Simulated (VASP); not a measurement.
# Sr2Fe2S2OF2: what each functional gives, and what it costs

How does the gap of Sr2Fe2S2OF2 depend on the functional? The levels: LDA, PBEsol, r2SCAN, TB-mBJ, SCAN, LAK, HSE06 and PBEsol + SOC. The start is a cell from a database of measured crystal structures.

Method: LDA, spin-polarised from a ferromagnetic start; plane waves and PAW (Sr_sv, Fe, S, O, F), in the first sound run; inputs show where later runs differ, in VASP 6.6.1.

## (1) The structure

It takes space group I4/mmm (No. 139, tetragonal). Conventional cell: a = 4.040 Å, b = 4.040 Å, c = 17.998 Å, α = 90.00°, β = 90.00°, γ = 90.00°. Sr has 4 F at 2.47 Å and 1 O at 3.08 Å and 4 S at 3.18 Å nearest. Nearest to Fe lie 2 O at 2.02 Å and 4 S at 2.63 Å. S has 4 Fe at 2.63 Å and 4 Sr at 3.18 Å nearest. Nearest to O lie 4 Fe at 2.02 Å and 2 Sr at 3.08 Å. F has 4 Sr at 2.47 Å nearest. Farther neighbours and most contacts between anions are not listed.

Coordinates:

```cif
data_structure
_symmetry_space_group_name_H-M 'I4/mmm'
_symmetry_Int_Tables_number 139
_cell_length_a 4.0400
_cell_length_b 4.0400
_cell_length_c 17.9980
_cell_angle_alpha 90.000
_cell_angle_beta 90.000
_cell_angle_gamma 90.000
_cell_volume 293.76
loop_
_atom_site_label
_atom_site_type_symbol
_atom_site_symmetry_multiplicity
_atom_site_Wyckoff_symbol
_atom_site_fract_x
_atom_site_fract_y
_atom_site_fract_z
_atom_site_occupancy
Sr1 Sr 4 e 0.00000 0.00000 0.67100 1
Fe1 Fe 4 c 0.50000 0.00000 0.00000 1
S1 S 4 e 0.50000 0.50000 0.59381 1
O1 O 2 b 0.50000 0.50000 0.00000 1
F1 F 4 d 0.00000 0.50000 0.75000 1
```

## (2) Bands with LDA, k 4×4×4

The mesh alone shows little of the dispersion and can miss band extrema, so KPOINTS_OPT adds a path through the symmetry points after the self-consistent cycle. LDA, the lowest rung, knows the local density alone.

The input, INCAR:

```
SYSTEM = Sr2Fe2S2OF2
PREC = Accurate
ENCUT = 520
EDIFF = 1E-06
NELM = 100
ISMEAR = 0
SIGMA = 0.02
LREAL = .FALSE.
ALGO = Normal
GGA = CA
NBANDS = 64
ISPIN = 2
MAGMOM = 0 0 3 3 0 0 0 0 0
LASPH = .TRUE.
LMAXMIX = 4
LORBIT = 11
LWAVE = .FALSE.
LCHARG = .FALSE.
KPAR = 8
```

The input, POSCAR:

```
Sr2Fe2S2OF2
1.0
    0.0000000000     -4.0400000000      0.0000000000
   -4.0400000000      0.0000000000      0.0000000000
    2.0200000000     -2.0200000000     -8.9990000000
Sr Fe S O F
2 2 2 1 2
Direct
    0.6710000000      0.3290000000      0.6580000000
    0.3290000000      0.6710000000      0.3420000000
    0.0000000000      0.5000000000      0.0000000000
    0.5000000000      0.0000000000      0.0000000000
    0.0938100000      0.9061900000      0.8123800000
    0.9061900000      0.0938100000      0.1876200000
    0.5000000000      0.5000000000      0.0000000000
    0.2500000000      0.2500000000      0.5000000000
    0.7500000000      0.7500000000      0.5000000000
```

The input, KPOINTS:

```
Automatic mesh
0
Gamma
4 4 4
0 0 0
```

The input, KPOINTS_OPT:

```
Line mode
12
Line-mode
Reciprocal
  0.00000000   0.00000000   0.00000000 GAMMA
  0.50000000  -0.50000000   0.50000000 X

  0.50000000  -0.50000000   0.50000000 X
  0.52519325  -0.47480675   0.50000000 Y

  0.52519325  -0.47480675   0.50000000 Y
  0.52519325   0.00000000   0.26259663 S

  0.52519325   0.00000000   0.26259663 S
  0.00000000   0.00000000   0.00000000 GAMMA

  0.00000000   0.00000000   0.00000000 GAMMA
  0.00000000   0.00000000  -0.50000000 Z

  0.00000000   0.00000000  -0.50000000 Z
  0.47480675   0.00000000  -0.26259663 S1

  0.47480675   0.00000000  -0.26259663 S1
  0.50000000   0.00000000   0.00000000 N

  0.50000000   0.00000000   0.00000000 N
  0.50000000  -0.50000000   0.25000000 P

  0.50000000  -0.50000000   0.25000000 P
  0.47480675  -0.47480675  -0.02519325 Y1

  0.47480675  -0.47480675  -0.02519325 Y1
  0.00000000   0.00000000  -0.50000000 Z

  0.50000000  -0.50000000   0.50000000 X
  0.50000000  -0.50000000   0.25000000 P
```

PAW data sets: Sr_sv, Fe, S, O and F (PBE family, release 64).

Command:

```console
$ mpirun -np 8 vasp_std
```

Output:

```text
[banner, memory and clock lines left out]
running    8 mpi-ranks, on    1 nodes
 distrk:  each k-point on    1 cores,    8 groups
 distr:  one band on    1 cores,    1 groups

 POSCAR found type information on POSCAR SrFeS O F
 POSCAR found :  5 types and       9 ions
|                                                                             |
|           W    W    AA    RRRRR   N    N  II  N    N   GGGG   !!!           |
|           W    W   A  A   R    R  NN   N  II  NN   N  G    G  !!!           |
|           W    W  A    A  R    R  N N  N  II  N N  N  G       !!!           |
|           W WW W  AAAAAA  RRRRR   N  N N  II  N  N N  G  GGG   !            |
|           WW  WW  A    A  R   R   N   NN  II  N   NN  G    G                |
|           W    W  A    A  R    R  N    N  II  N    N   GGGG   !!!           |
|                                                                             |
|     For optimal performance we recommend to set                             |
|       NCORE = 2 up to number-of-cores-per-socket                            |
|     NCORE specifies how many cores store one orbital (NPAR=cpu/NCORE).      |
|     This setting can greatly improve the performance of VASP for DFT.       |
|     The default, NCORE=1 might be grossly inefficient on modern             |
|     multi-core architectures or massively parallel machines. Do your        |
|     Unfortunately you need to use the default for GW and RPA                |
|     calculations (for HF NCORE is supported but not extensively tested      |
|     yet).                                                                   |
|                                                                             |

|                                                                             |
|               ----> ADVICE to this user running VASP <----                  |
|                                                                             |
|     You enforced a specific xc type in the INCAR file but a different       |
|     [... a line on the potential file left out ...]
|     I HOPE YOU KNOW WHAT YOU ARE DOING!                                     |
|                                                                             |

 LDA part: xc-table for (Slater(with rela. corr.)+CA(PZ))
 , standard interpolation
 POSCAR, INCAR and KPOINTS ok, starting setup
 FFT: planning ... GRIDC
 FFT: planning ... GRID_SOFT
 FFT: planning ... GRID
 WAVECAR not read
 entering main loop
       N       E                     dE             d eps       ncg     rms          rms(c)
DAV:   1     0.616940826233E+03    0.61694E+03   -0.28525E+04  3328   0.107E+03
DAV:   2     0.558687157413E+01   -0.61135E+03   -0.55832E+03  3488   0.300E+02
DAV:   3    -0.622646942788E+02   -0.67852E+02   -0.64251E+02  3992   0.108E+02
DAV:   4    -0.670579875277E+02   -0.47933E+01   -0.47192E+01  5768   0.226E+01
DAV:   5    -0.672130721081E+02   -0.15508E+00   -0.15433E+00  4480   0.338E+00    0.344E+01
DAV:   6    -0.683409102604E+02   -0.11278E+01   -0.43534E+01  4448   0.499E+01    0.491E+01
DAV:   7    -0.610404642340E+02    0.73004E+01   -0.37974E+01  4384   0.598E+01    0.186E+01
DAV:   8    -0.608574202605E+02    0.18304E+00   -0.31910E+00  4456   0.763E+00    0.905E+00
DAV:   9    -0.605325014892E+02    0.32492E+00   -0.58340E-01  5152   0.646E+00    0.286E+00
DAV:  10    -0.605436614790E+02   -0.11160E-01   -0.19739E-01  4760   0.182E+00    0.150E+00
DAV:  11    -0.605531099227E+02   -0.94484E-02   -0.13002E-02  4880   0.770E-01    0.880E-01
DAV:  12    -0.605540979491E+02   -0.98803E-03   -0.37973E-03  5056   0.392E-01    0.276E-01
DAV:  13    -0.605541573672E+02   -0.59418E-04   -0.16994E-03  4496   0.165E-01    0.130E-01
DAV:  14    -0.605541301246E+02    0.27243E-04   -0.95324E-05  4288   0.555E-02    0.589E-02
DAV:  15    -0.605541348991E+02   -0.47744E-05   -0.27353E-05  4496   0.232E-02    0.247E-02
DAV:  16    -0.605541356433E+02   -0.74425E-06   -0.41896E-06  4104   0.168E-02
   1 F= -.60554136E+02 E0= -.60553571E+02  d E =-.112931E-02  mag=     7.2489
 Start KPOINTS_OPT (optional k-point list driver)
k-point batch [1-13\132]
       N       E                     dE             ncg
DAV:   1     0.339035127283E+04   -0.14542E+05     3328
DAV:   2    -0.432673882717E+04   -0.77171E+04     3408
DAV:   3    -0.521234980009E+04   -0.88561E+03     3904
DAV:   4    -0.527728516900E+04   -0.64935E+02     5840
DAV:   5    -0.527876739997E+04   -0.14822E+01     4400
DAV:   6    -0.527879154661E+04   -0.24147E-01     4768
DAV:   7    -0.527879205770E+04   -0.51109E-03     4440
DAV:   8    -0.527879207505E+04   -0.17350E-04     4752
DAV:   9    -0.527879207529E+04   -0.24372E-06     2888
[...]
k-point batch [131-132\132]
       N       E                     dE             ncg
DAV:   1     0.241627419377E+05   -0.42195E+04      512
DAV:   2     0.229999654538E+05   -0.11628E+04      520
DAV:   3     0.228698052383E+05   -0.13016E+03      608
DAV:   4     0.228603425023E+05   -0.94627E+01      936
DAV:   5     0.228601700127E+05   -0.17249E+00      656
DAV:   6     0.228601664303E+05   -0.35824E-02      760
DAV:   7     0.228601663884E+05   -0.41894E-04      664
DAV:   8     0.228601663866E+05   -0.18388E-05      704
DAV:   9     0.228601663866E+05   -0.25608E-07      472
```

Run time: 3.2 min. Hardware: 8 MPI ranks of Intel Xeon 6975P-C (Granite Rapids), shared host; peak memory 4.1 GiB.

Lines that name or quote the potential files are left out of all logs, and their timing lines are given in words.

OUTCAR, selected parts (step 2):

```text
ion  position               nearest neighbor table
   1  0.671  0.329  0.658-   8 2.47   8 2.47   9 2.47   9 2.47   7 3.08   5 3.18   5 3.18   5 3.18
                             5 3.18   3 3.68   4 3.68   3 3.68   4 3.68   2 4.03   2 4.03   2 4.03
   2  0.329  0.671  0.342-   8 2.47   8 2.47   9 2.47   9 2.47   7 3.08   6 3.18   6 3.18   6 3.18
                             6 3.18   3 3.68   4 3.68   3 3.68   4 3.68   1 4.03   1 4.03   1 4.03
   3  0.000  0.500  0.000-   7 2.02   7 2.02   5 2.63   6 2.63   6 2.63   5 2.63   4 2.86   4 2.86
                             4 2.86   4 2.86   2 3.68   1 3.68   1 3.68   2 3.68
   4  0.500  0.000  0.000-   7 2.02   7 2.02   5 2.63   6 2.63   6 2.63   5 2.63   3 2.86   3 2.86
                             3 2.86   3 2.86   2 3.68   2 3.68   1 3.68   1 3.68
   5  0.094  0.906  0.812-   3 2.63   4 2.63   4 2.63   3 2.63   1 3.18   1 3.18   1 3.18   1 3.18

  LATTYP: Found a body centered tetragonal cell.
 ALAT       =     4.0400000000
 C/A-ratio  =     4.4549504950

 Subroutine GETGRP returns: Found 16 space group operations
 (whereof 16 operations were pure point group operations)

The static configuration has the point symmetry D_4h.

 Found     13 irreducible k-points:

   k-points           NKPTS =     13   k-points in BZ     NKDIM =     13   number of bands    NBANDS=     64

   dimension x,y,z NGX =    30 NGY =   30 NGZ =   70
   dimension x,y,z NGXF=    60 NGYF=   60 NGZF=  140

   ENCUT  =  520.0 eV  38.22 Ry    6.18 a.u.   7.51  7.51 17.56*2*pi/ulx,y,z

   NELECT =      68.0000    total number of electrons

 k-points in reciprocal lattice and weights: Automatic mesh
   0.00000000  0.00000000  0.00000000       0.016
   0.25000000  0.00000000  0.00000000       0.125
   0.50000000  0.00000000  0.00000000       0.062
   0.25000000  0.25000000  0.00000000       0.062
   0.50000000  0.25000000  0.00000000       0.250
  -0.25000000  0.25000000  0.00000000       0.125
   0.50000000  0.50000000  0.00000000       0.031
   0.00000000  0.00000000  0.25000000       0.031
   0.50000000  0.00000000  0.25000000       0.062
  -0.25000000  0.00000000  0.25000000       0.125
  -0.25000000  0.25000000  0.25000000       0.062
   0.50000000  0.50000000  0.25000000       0.031
   0.00000000  0.00000000  0.50000000       0.016

 average (electrostatic) potential at core
       1 -36.2412       2 -36.2412       3 -45.1121       4 -45.1121       5 -87.1817
       6 -87.1817       7 -71.8991       8 -75.7300       9 -75.7300

 E-fermi :   4.0284

 spin component 1
 k-point     1 :       0.0000    0.0000    0.0000
  band No.  band energies     occupation
    ...
     34       2.1505      1.00000
     35       2.3816      1.00000
     36       2.8900      1.00000
     37       3.4708      1.00000
     38       3.4708      1.00000
     39       6.2422      0.00000
     40       6.4280      0.00000
     41       6.9450      0.00000
     42       8.2085      0.00000
     43       8.9528      0.00000
    ...

 k-point     2 :       0.2500    0.0000    0.0000
  band No.  band energies     occupation
    ...
     34       2.2131      1.00000
     35       2.3826      1.00000
     36       2.9455      1.00000
     37       3.3826      1.00000
     38       3.5134      1.00000
     39       7.2435      0.00000
     40       7.3972      0.00000
     41       8.0088      0.00000
     42       8.1772      0.00000
     43       8.5981      0.00000
    ...

 k-point     3 :       0.5000    0.0000    0.0000
  band No.  band energies     occupation
    ...
     34       2.2915      1.00000
     35       2.3030      1.00000
     36       3.1622      1.00000
     37       3.3045      1.00000
     38       3.9883      0.99773
     39       6.9354      0.00000
     40       7.2689      0.00000
     41       8.1164      0.00000
     42       8.4831      0.00000
     43       8.9489      0.00000
    ...

 k-point     4 :       0.2500    0.2500    0.0000
  band No.  band energies     occupation
    ...
     34       2.3356      1.00000
     35       2.4467      1.00000
     36       3.4070      1.00000
     37       3.4110      1.00000
     38       3.7268      1.00000
     39       7.3004      0.00000
     40       8.3288      0.00000
     41       8.7675      0.00000
     42       8.9411      0.00000
     43       8.9744      0.00000
    ...

 k-point     5 :       0.5000    0.2500    0.0000
  band No.  band energies     occupation
    ...
     33       2.2294      1.00000
     34       2.4530      1.00000
     35       2.5284      1.00000
     36       3.5677      1.00000
     37       3.6100      1.00000
     38       4.1299      0.00000
     39       7.4515      0.00000
     40       8.5982      0.00000
     41       8.6815      0.00000
     42       8.8183      0.00000
    ...

 k-point     6 :      -0.2500    0.2500    0.0000
  band No.  band energies     occupation
    ...
     34       2.3496      1.00000
     35       2.4450      1.00000
     36       3.3554      1.00000
     37       3.4046      1.00000
     38       3.7212      1.00000
     39       7.4078      0.00000
     40       8.3744      0.00000
     41       8.6406      0.00000
     42       8.7052      0.00000
     43       8.8974      0.00000
    ...

  Total       -8.8195223     -8.8195223     -6.2600480      0.0000000     -0.0000000      0.0000000
  in kB      -96.2052255    -96.2052255    -68.2859352      0.0000000     -0.0000000      0.0000000
  external PRESSURE =     -86.8987954 kB  Pullay stress =       0.0000000 kB

  energy-cutoff  :      520.00
  volume of cell :      146.88
      direct lattice vectors                 reciprocal lattice vectors
     0.000000000 -4.040000000  0.000000000     0.000000000 -0.247524752  0.055561729
    -4.040000000  0.000000000  0.000000000    -0.247524752  0.000000000 -0.055561729
     2.020000000 -2.020000000 -8.999000000     0.000000000  0.000000000 -0.111123458

 POSITION                                       TOTAL-FORCE (eV/Angst)
 -----------------------------------------------------------------------------------
      0.00000     -4.04000     -5.92134        -0.000000     -0.000000      0.045940
     -2.02000     -2.02000     -3.07766        -0.000000     -0.000000     -0.045940
     -2.02000      0.00000      0.00000        -0.000000     -0.000000      0.000000
      0.00000     -2.02000      0.00000        -0.000000     -0.000000      0.000000
     -2.02000     -2.02000     -7.31061        -0.000000      0.000000     -0.641888
      0.00000     -4.04000     -1.68839         0.000000     -0.000000      0.641888
     -2.02000     -2.02000      0.00000        -0.000000     -0.000000      0.000000
      0.00000     -2.02000     -4.49950         0.000000     -0.000000      0.000000
     -2.02000     -4.04000     -4.49950         0.000000      0.000000      0.000000
 -----------------------------------------------------------------------------------
    total drift:                               -0.000000     -0.000000     -0.000000

  FREE ENERGIE OF THE ION-ELECTRON SYSTEM (eV)
  ---------------------------------------------------
  free  energy   TOTEN  =       -60.5541356433 eV

  energy  without entropy=      -60.5530063336  energy(sigma->0) =      -60.55357099

 total charge
# of ion       s       p       d       tot
------------------------------------------
    1        1.997   5.729   0.197   7.923
    2        1.997   5.729   0.197   7.923
    3        0.314   0.371   6.161   6.846
    4        0.314   0.371   6.161   6.846
    5        1.318   2.349   0.000   3.667
    6        1.318   2.349   0.000   3.667
    7        1.546   3.402   0.000   4.948
    8        1.725   4.352   0.000   6.078
    9        1.725   4.352   0.000   6.078
--------------------------------------------------
tot         12.256  29.004  12.716  53.976

 magnetization (x)
# of ion       s       p       d       tot
------------------------------------------
    1        0.002   0.003   0.005   0.010
    2        0.002   0.003   0.005   0.010
    3        0.014   0.016   3.113   3.142
    4        0.014   0.016   3.113   3.142
    5        0.016   0.150   0.000   0.166
    6        0.016   0.150   0.000   0.166
    7        0.021   0.194   0.000   0.214
    8        0.000   0.004   0.000   0.004
    9        0.000   0.004   0.000   0.004
--------------------------------------------------
tot          0.084   0.539   6.237   6.859

[... 6 further parts left out ...]
```

The magnetic state follows from one typed start and may not be the lowest. Experiment finds antiferromagnetic order in this phase (below 106 K, arxiv:1301.5056), so this ferromagnetic run describes another state. The k-mesh is coarse for a metal. The cell is typed on its shortest vectors, so the axes of tensors and the coordinates of k-points follow the printed cell and not the standard setting. The PAW data sets were made with PBE, though LDA sets exist; this is a small mismatch. At this level the cell is under a tension of 8.7 GPa, so at these settings it is away from equilibrium.

This step gave:

```yaml
electronic_steps: 16
electrons: 68
bands: 64
irreducible_k_points: 13
symmetry_operations: 16
free_energy_toten: -60.5541 eV
energy_at_zero_smearing: -60.5536 eV
fermi_energy: 4.028 eV
pressure: -8.690 GPa
moment_of_the_cell_from_the_last_line_of_the_log: 7.249 μB
metallic: yes
```

Spin up. The electronic bands at the labelled points (eV, zero at the Fermi level; # counts the bands kept):

| point | #22 | #23 | #24 | #25 | #26 | #27 | #28 | #29 |
| --- | --- | --- | --- | --- | --- | --- | --- | --- |
| Γ | -1.65 | -1.14 | -0.56 | -0.56 | 2.21 | 2.40 | 2.92 | 4.18 |
| 0.45 of the way | -1.57 | -0.77 | -0.66 | -0.38 | 3.30 | 4.27 | 4.44 | 4.72 |
| X | -1.24 | -0.34 | 0.21 | 0.22 | 3.53 | 4.45 | 5.32 | 5.60 |
| 0.45 of the way | -1.24 | -0.34 | 0.21 | 0.21 | 3.53 | 4.45 | 5.31 | 5.60 |
| Y | -1.24 | -0.34 | 0.20 | 0.21 | 3.53 | 4.45 | 5.28 | 5.59 |
| 0.45 of the way | -1.49 | -0.41 | -0.41 | 0.10 | 3.45 | 4.60 | 4.70 | 4.82 |
| S | -1.73 | -0.88 | -0.72 | -0.04 | 2.93 | 3.23 | 4.10 | 4.47 |
| 0.55 of the way | -1.64 | -1.05 | -0.64 | -0.57 | 3.24 | 3.28 | 3.99 | 4.06 |
| Γ | -1.65 | -1.14 | -0.56 | -0.56 | 2.21 | 2.40 | 2.92 | 4.18 |
| 0.45 of the way | -1.65 | -1.10 | -0.55 | -0.55 | 2.39 | 2.45 | 2.99 | 3.98 |
| Z | -1.65 | -1.07 | -0.54 | -0.54 | 2.39 | 2.88 | 3.10 | 3.68 |
| 0.45 of the way | -1.64 | -1.23 | -0.61 | -0.59 | 2.99 | 3.45 | 3.86 | 4.22 |
| S1 | -1.73 | -0.88 | -0.72 | -0.04 | 2.93 | 3.23 | 4.10 | 4.47 |
| 0.45 of the way | -1.73 | -0.87 | -0.72 | -0.04 | 2.91 | 3.23 | 4.10 | 4.46 |
| N | -1.72 | -0.87 | -0.72 | -0.04 | 2.91 | 3.24 | 4.09 | 4.45 |
| 0.45 of the way | -1.54 | -0.58 | -0.43 | 0.08 | 3.38 | 4.44 | 4.59 | 4.81 |
| P | -1.24 | -0.34 | 0.21 | 0.21 | 3.54 | 4.40 | 5.50 | 5.62 |
| 0.45 of the way | -1.24 | -0.34 | 0.21 | 0.21 | 3.54 | 4.42 | 5.40 | 5.61 |
| Y1 | -1.24 | -0.34 | 0.20 | 0.21 | 3.53 | 4.45 | 5.28 | 5.59 |
| 0.45 of the way | -1.58 | -0.69 | -0.57 | -0.28 | 3.50 | 4.44 | 4.49 | 4.63 |
| Z | -1.65 | -1.07 | -0.54 | -0.54 | 2.39 | 2.88 | 3.10 | 3.68 |
| jump to X | -1.24 | -0.34 | 0.21 | 0.22 | 3.53 | 4.45 | 5.32 | 5.60 |
| 0.45 of the way | -1.24 | -0.34 | 0.21 | 0.22 | 3.54 | 4.43 | 5.38 | 5.60 |
| P | -1.24 | -0.34 | 0.21 | 0.21 | 3.54 | 4.40 | 5.50 | 5.62 |

Of the projections kept (Sr, Fe, S, O, F), the largest for each band there; the rest of the weight can lie on other orbitals:

| point | #22 | #23 | #24 | #25 | #26 | #27 | #28 | #29 |
| --- | --- | --- | --- | --- | --- | --- | --- | --- |
| Γ | Fe 1.00 | Fe 0.85 | Fe 0.54 | Fe 0.54 | Fe 0.35 | Sr 0.77 | Fe 0.63 | Sr 0.37 |
| X | Fe 0.67 | Fe 0.54 | Fe 0.65 | Fe 0.65 | Sr 0.53 | Sr 0.55 | Sr 0.63 | Sr 0.60 |
| Y | Fe 0.67 | Fe 0.54 | Fe 0.65 | Fe 0.65 | Sr 0.53 | Sr 0.55 | Sr 0.64 | Sr 0.77 |
| S | Fe 0.74 | Fe 0.54 | Fe 0.55 | Fe 0.68 | Fe 0.44 | Sr 0.54 | Sr 0.44 | Sr 0.71 |
| Γ | Fe 1.00 | Fe 0.85 | Fe 0.54 | Fe 0.54 | Fe 0.35 | Sr 0.77 | Fe 0.63 | Sr 0.37 |
| Z | Fe 1.00 | Fe 0.82 | Fe 0.54 | Fe 0.54 | Fe 0.50 | Fe 0.37 | Sr 0.51 | S 0.32 |

(Continued in part 2 of 6.)

[Lines on the potential files, build, host, timing and source positions are cut from VASP's logs without a mark.]

[Logs are printed without paths, hosts, clocks, repeated set-up lines and the standing remarks that a program may print on its own settings, such as how far it seeks lower states.]

[Hosts, paths, dates, database ids (printed as entryN), source tags and the programs' standing remarks are cut or masked in the printed files.]

[A measured line is paired with the nearest computed mode of its activity, which favours agreement.]

[In band tables of VASP the shares of atoms and orbitals are scaled to a sum of 1 inside the atoms' spheres.]
